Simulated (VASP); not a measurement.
**LaP: relaxation of volume and atoms at fixed shape with PBEsol**

Crystal: LaP.

```
La P
1.0
     0.00000    3.01250    3.01250
     3.01250    0.00000    3.01250
     3.01250    3.01250    0.00000
La P
1 1
Cartesian
  0.0000 0.0000 0.0000
  3.0125 3.0125 3.0125
```

```yaml
Program: VASP 6.6.1
Task: relaxation of volume and atoms at fixed shape
Functional: PBEsol
Potentials_or_basis: VASP PAW PBE potentials, release 64 (La, P)
Cutoff: 500 eV
k_mesh: 7 × 7 × 7
Occupations: methfessel-paxton, width 0.05 eV
Spin: no spin polarisation
Dipole_correction: no
Further_INCAR_settings: ALGO = Normal; EDIFF = 1e-07; IBRION = 2; EDIFFG = -0.03; NSW = 60; ISIF = 8
```

```
Relaxed volume                        : 26.68 Å³/atom
Relaxed cell                          : a = 4.226 Å, b = 4.226 Å, c = 4.226 Å, α = 60.00°, β = 60.00°, γ = 60.00°
Space group after relaxing (to 0.1 Å) : Fm-3m (No. 225)
Energy gained by relaxing             : 3.7 meV/atom
Ionic steps                           : 3
Pressure after relaxing               : 0.0 GPa
Band gap on the k mesh                : zero (bands 8 and 9 overlap by 0.23 eV)
```

The path:
| step | energy change (eV) | largest force (eV/Å) | pressure (GPa) | volume (Å³) |
| --- | --- | --- | --- | --- |
| 1 | 0.0000 | 0.0000 | -1.72 | 54.68 |
| 2 | -0.0030 | 0.0000 | 1.49 | 52.39 |
| 3 | -0.0074 | 0.0000 | -0.01 | 53.35 |

Final structure:
```
CELL_PARAMETERS angstrom
0.00000 2.98800 2.98800
2.98800 0.00000 2.98800
2.98800 2.98800 0.00000
ATOMIC_POSITIONS crystal
La 0.00000 0.00000 0.00000
P 0.50000 0.50000 0.50000
```

Levels at points of the mesh, in eV from the Fermi level:
```tsv
k point	band 6	band 7	band 8	band 9	band 10	band 11
(0.00, 0.00, 0.00)	0.21	0.21	0.21	1.83	1.83	1.83
```

Run time: 68 s on 1 thread of Intel Xeon 8259CL (shared host), peak memory 0.2 GiB.

Caveat: the PAW data sets were made with another functional, which shifts forces and pressure a little; spin-orbit coupling is left out, which moves the levels of the heavy elements.
